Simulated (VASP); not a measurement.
## MgSe: X-ray absorption with a core hole

Wanted: the near-edge structure of MgSe. The cell has space group Fm-3m. The start is a cell from a database of measured crystal structures.

Method: LDA; plane waves and PAW (Mg, Se, Mg), in the first sound run; inputs show where later runs differ, in VASP 6.6.1.

This is a report of a sequence of runs, with most program output left out.

The database entry behind the starting cell differs from later determinations by our own check (0.1 to 0.3 % short, probably kX units), so it need not match the best structure at ambient conditions.

**1. The starting structure**

Symmetry: Fm-3m, No. 225, cubic system. The conventional cell has a = 5.451 Å, b = 5.451 Å, c = 5.451 Å, α = 90.00°, β = 90.00°, γ = 90.00°. Nearest to Mg lie 6 Se at 2.73 Å. Nearest to Se lie 6 Mg at 2.73 Å. Farther neighbours and most contacts between anions are not listed.

**2. Supercell without a hole**

The cell without a hole gives, with ICORELEVEL = 1, the Kohn-Sham core levels of the initial state. It is a supercell, which puts a hole 5.5 Å from its nearest image.

Contents of INCAR:

```
SYSTEM = MgSe
PREC = Accurate
ENCUT = 400
EDIFF = 1E-05
NELM = 100
ISMEAR = 0
SIGMA = 0.05
LREAL = .FALSE.
ALGO = Normal
GGA = CA
NBANDS = 24
LWAVE = .FALSE.
LCHARG = .FALSE.
KPAR = 8
ICORELEVEL = 1
```

Contents of POSCAR:

```
MgSe
1.0
    0.0000000000     -5.4510000000      0.0000000000
   -5.4510000000      0.0000000000      0.0000000000
    0.0000000000      0.0000000000     -5.4510000000
Mg Se Mg
1 4 3
Direct
    0.5000000000      0.0000000000      0.5000000000
    0.0000000000      0.5000000000      0.0000000000
    0.5000000000      0.0000000000      0.0000000000
    0.0000000000      0.0000000000      0.5000000000
    0.5000000000      0.5000000000      0.5000000000
    0.0000000000      0.5000000000      0.5000000000
    0.5000000000      0.5000000000      0.0000000000
    0.0000000000      0.0000000000      0.0000000000
```

Contents of KPOINTS:

```
Automatic mesh
0
Gamma
4 4 4
0 0 0
```

The projector-augmented-wave data sets are Mg, Se and Mg (PBE family, release 64).

Command:

```
mpirun -np 8 vasp_std
```

Wall time 6.4 s (8 MPI ranks of AMD EPYC 7R43, shared host); peak memory 1.3 GiB.

These are scalar-relativistic Kohn-Sham levels of the ground state, with no core hole, so they are not binding energies. The PAW data sets were made with PBE, though LDA sets exist; this is a small mismatch.

Numbers from this step:

```
free energy (TOTEN) : -34.18 eV
Fermi energy        : 3.242 eV
pressure            : -1.978 GPa
```

The two shallowest core shells; atoms whose shallowest level rounds to another's at 0.01 eV are left out. Core levels, by row:

| atom | shell | level below the valence-band top (eV) |
| --- | --- | --- |
| Mg1 | 2s | 75.14 |
| Mg1 | 2p | 41.9 |
| Se2 | 3p | 145.6 |
| Se2 | 3d | 45.79 |

**3. K edge, Wyckoff site Mg a, full hole**

This step: supercell core-hole method, LDA, full hole; plane waves and PAW (Mg, Se, Mg) (VASP 6.6.1).

One core electron is taken from the first atom, which POSCAR lists as a species of its own, and NELECT stays that of the neutral valence shell, so the cell is charged against a background. NBANDS covers the range above the edge. The first density still holds the charge taken from the core, which is what the BRMIX lines of the log report.

Contents of INCAR:

```
SYSTEM = MgSe
PREC = Accurate
ENCUT = 400
EDIFF = 1E-06
NELM = 100
ISMEAR = 0
SIGMA = 0.05
LREAL = .FALSE.
ALGO = Normal
GGA = CA
NBANDS = 112
LWAVE = .FALSE.
LCHARG = .FALSE.
KPAR = 8
ICORELEVEL = 2
CLNT = 1
CLN = 1
CLL = 0
CLZ = 1
CH_LSPEC = .TRUE.
CH_NEDOS = 1500
CH_SIGMA = 0.5
NELECT = 32
```

POSCAR is that of step 2.

KPOINTS is that of step 2.

Command:

```
mpirun -np 8 vasp_std
```

Wall time 26 s (8 MPI ranks); peak memory 1.8 GiB.

Numbers from this step:

```yaml
free_energy_toten: 38.03 eV
energy_at_zero_smearing: 38.04 eV
fermi_energy: 2.898 eV
```

The imaginary dielectric function times 10^5, xx has structure finer than the step of the table below, so its rows give means over 2 eV, whole bins alone (the curve runs from 1259 to 1304 eV). Peaks (eV: height): 1265.2: 9.65, 1267.6: 10.4, 1270.1: 9.19, 1276.7: 3.09, 1285.2: 3.39.

Smoothed further by a Gaussian, to a width of roughly 1 to 1.2 eV in all; heights scale with one over the cell volume; the energy axis is the program's own, and the fall at its high end is where NBANDS ends. The imaginary dielectric function times 10^5, xx by photon energy; means over each step:

| photon energy (eV) | imaginary dielectric function times 10^5, xx |
| --- | --- |
| 1260 | 3.5e-4 |
| 1262 | 0.532 |
| 1264 | 3.10 |
| 1266 | 5.47 |
| 1268 | 7.58 |
| 1270 | 7.37 |
| 1272 | 2.25 |
| 1274 | 1.16 |
| 1276 | 2.00 |
| 1278 | 2.35 |
| 1280 | 2.01 |
| 1282 | 1.89 |
| 1284 | 2.61 |
| 1286 | 2.78 |
| 1288 | 1.82 |
| 1290 | 1.83 |
| 1292 | 1.48 |
| 1294 | 0.951 |
| 1296 | 0.885 |
| 1298 | 0.0674 |
| 1300 | 0 |

The smoothed xx curve reaches a tenth of its top at about 1263 eV.

**4. K edge, Wyckoff site Mg a, no hole**

This step: supercell core-hole method, LDA, no hole; plane waves and PAW (Mg, Se, Mg) (VASP 6.6.1).

With CLZ = 0 the final states feel no hole, which shows what the hole does. NBANDS covers the range above the edge.

INCAR: that of step 3 with these lines changed.

```diff
@@ -18,3 +18,3 @@
 CLL = 0
-CLZ = 1
+CLZ = 0
 CH_LSPEC = .TRUE.
@@ -22,2 +22 @@
 CH_SIGMA = 0.5
-NELECT = 32
```

POSCAR is that of step 3.

KPOINTS is that of step 3.

Command:

```
mpirun -np 8 vasp_std
```

Wall time 23 s (8 MPI ranks); peak memory 1.7 GiB.

Numbers from this step:

| Quantity | Value |
| --- | --- |
| free energy (TOTEN) | -34.18 eV |
| Fermi energy | 3.245 eV |
| pressure | -1.951 GPa |

The imaginary dielectric function times 10^5, xx has structure finer than the step of the table below, so its rows give means over 2 eV, whole bins alone (the curve runs from 1262 to 1306 eV). Peaks (eV: height): 1270.2: 3.21, 1274.2: 4.02, 1278.0: 2.31, 1282.1: 2.30, 1287.8: 2.92, 1290.6: 3.09, 1294.2: 2.38.

Smoothed further by a Gaussian, to a width of roughly 1 to 1.2 eV in all; heights scale with one over the cell volume; the energy axis is the program's own, and the fall at its high end is where NBANDS ends. Table of imaginary dielectric function times 10^5, xx by photon energy; means over each step:

| photon energy (eV) | imaginary dielectric function times 10^5, xx |
| --- | --- |
| 1264 | 0.0177 |
| 1266 | 0.564 |
| 1268 | 1.84 |
| 1270 | 2.96 |
| 1272 | 1.95 |
| 1274 | 3.21 |
| 1276 | 1.98 |
| 1278 | 1.97 |
| 1280 | 2.03 |
| 1282 | 2.04 |
| 1284 | 1.30 |
| 1286 | 1.79 |
| 1288 | 2.63 |
| 1290 | 2.75 |
| 1292 | 2.04 |
| 1294 | 2.22 |
| 1296 | 0.751 |
| 1298 | 0.110 |
| 1300 | 0.00144 |
| 1302 | 0 |

The smoothed xx curve reaches a tenth of its top at about 1266 eV.

**5. Summary**

This step: supercell core-hole method, LDA; plane waves and PAW (VASP 6.6.1).

This step runs nothing: it gathers the runs above.

Core-hole runs:

| site | hole | cost (core minutes) |
| --- | --- | --- |
| Mg a | full hole | 3.47 |
| Mg a | no hole | 3.07 |

**6. Outcome**

| Item | Value |
| --- | --- |
| K edge of Mg a, full hole | xx reaches a tenth of its top at 1262.5 eV on the program's axis; share within the next 5 eV of the next 20 eV: 32 % |
| K edge of Mg a, no hole | xx reaches a tenth of its top at 1265.7 eV on the program's axis; share within the next 5 eV of the next 20 eV: 24 % |

In words: The Mg K edge, for light polarised along x, reaches a tenth of its top at 1262.5 eV on the program's axis. That mark passes over any weaker pre-edge, and only dipole transitions enter. In the charged run (full hole) weight just under or at the onset may be a state bound to the hole or the highest filled band counted as a final state; this wasn't checked, so onset and share of that run are in doubt. With the full hole the gap of the cell closes. Share of the first 20 eV of absorption, for light polarised along x, that lies within 5 eV of each run's own onset: 24 % with no hole and 32 % with full hole. One site of the element was run (Wyckoff letter a). With 8 atoms and a 4×4×4 mesh the peak shapes still carry the imprint of the mesh, and the holes are close enough to feel one another. The fall at the high end is where NBANDS ends. The other core electrons stay frozen, so neither the program's energy axis nor the change of TOTEN is an excitation energy; spectra are aligned at the onset when set beside measurement. Not tabulated here, as repeats of values shown or as unfit to read for their mesh, reference level or band range: gaps (K edge, supercell without a hole); pressures of a box with vacuum or a charge (K edge); core levels (K edge).

[Lines on the potential files, build, host, timing and source positions are cut from VASP's logs without a mark.]

[Logs are printed without paths, hosts, clocks, repeated set-up lines and the standing remarks that a program may print on its own settings, such as how far it seeks lower states.]

[Hosts, paths, dates, database ids (printed as entryN), source tags and the programs' standing remarks are cut or masked in the printed files.]
